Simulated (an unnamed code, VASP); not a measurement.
# CuCl2 in VASP and in the unnamed code

The input INCAR:

```
ALGO     = Normal         # electronic algorithm
EDIFF    = 1E-7           # SCF threshold, eV
ENCUT    = 520            # plane-wave cutoff, eV
GGA      = PS             # functional
ISIF     = 2              # what is computed and relaxed
ISMEAR   = -1             # smearing method
LASPH    = True           # aspherical terms in the spheres
LCHARG   = False          # write CHGCAR
LREAL    = False          # projectors in reciprocal space
LWAVE    = False          # write WAVECAR
NBANDS   = 20             # bands
NELM     = 60             # most SCF steps
PREC     = Accurate       # precision mode
SIGMA    = 0.05           # smearing width, eV
```

KPOINTS

```
k-points
0
Gamma
  6 6 6
```

POSCAR

```
CuCl2
1.0
    4.4903071663      0.0000000000      0.0000000000
    0.0000000000      4.4903071663      0.0000000000
    0.0000000000      0.0000000000      4.2887331940
Cu Cl
1 2
Direct
    0.0000000000      0.0000000000      0.0000000000
    0.0000000000      0.5000000000      0.0000000000
    0.5000000000      0.0000000000      0.0000000000
```

The input input.yaml:

```yaml
crystal:
  lattice:
    - [4.4903071663, 0.0, 0.0]
    - [0.0, 4.4903071663, 0.0]
    - [0.0, 0.0, 4.288733194]
  atoms:
    - { symbol: Cu, position: [0.0, 0.0, 0.0] }
    - { symbol: Cl, position: [0.0, 0.5, 0.0] }
    - { symbol: Cl, position: [0.5, 0.0, 0.0] }
hamiltonian:
  xc: pbesol
  pseudopotentials: { kind: paw }
kpoints:
  mp_grid: { grid: [6, 6, 6] }
scf:
  occupations: { method: fermi_dirac, width: 0.05 }
output:
  forces: true
  stress: true
  eigenvalues: true
```

Change from the starting cell: volume scaled by 0.98.

Alike in both runs: task single point; functional PBEsol; k mesh 6 × 6 × 6; occupations fermi-dirac, width 0.05 eV; no spin polarisation.

```csv
,VASP,unnamed code
version,VASP 6.6.1,unnamed code
potentials or method,"VASP PAW PBE potentials, release 64 (Cu, Cl)",unnamed-code PAW
plane-wave cutoff (eV),520,420
valence electrons in the cell,25,33
```

The unnamed code gave:

```
gap on the k mesh at the Fermi level (eV)       : none
pressure (GPa)                                  : -1.0
largest component of the traceless stress (GPa) : 1.02
```

Question: Estimate VASP's values.

Answer: gap on the k mesh at the Fermi level (eV): none; pressure (GPa): -0.9; largest component of the traceless stress (GPa): 0.92.

A gap of «none» marks a metal or a gap that the smearing closes. The two sets of potentials don't hold the same shells in valence.

Caveats: this functional lacks dispersion, which binds the layers, so the pressure and a relaxed spacing across them are unreliable; an odd number of electrons without spin polarisation forces a metal; a magnetic or distorted state may lie lower; the run has no spin polarisation; semilocal functionals often make such compounds metallic where correlation or magnetic order opens a gap, which also shifts bond lengths; the PAW data sets were made with another functional, which shifts forces and pressure a little (VASP); the PAW data sets come from PBE, with cores solved anew for the run's functional, which leaves a small shift of forces and pressure (unnamed code).

Cost of the runs:

|  | VASP | unnamed code |
| --- | --- | --- |
| wall time | not given | 2.7 s |
| run on | 1 core | 1 thread |
| processor | Intel Xeon 6975P-C (Granite Rapids) | Intel Xeon at 2.3 GHz |
| launch command | `mpirun -np 1 vasp_std > vasp.out` | `dft run input.yaml --threads 1 --pin off --max-ram 3584MiB --backend cpu --events-out ev --progress --plain --runs-dir out` |

Each run was timed once on a host shared with other jobs, which can slow it. A time includes anything else that the run computed. The unnamed code was a development build.
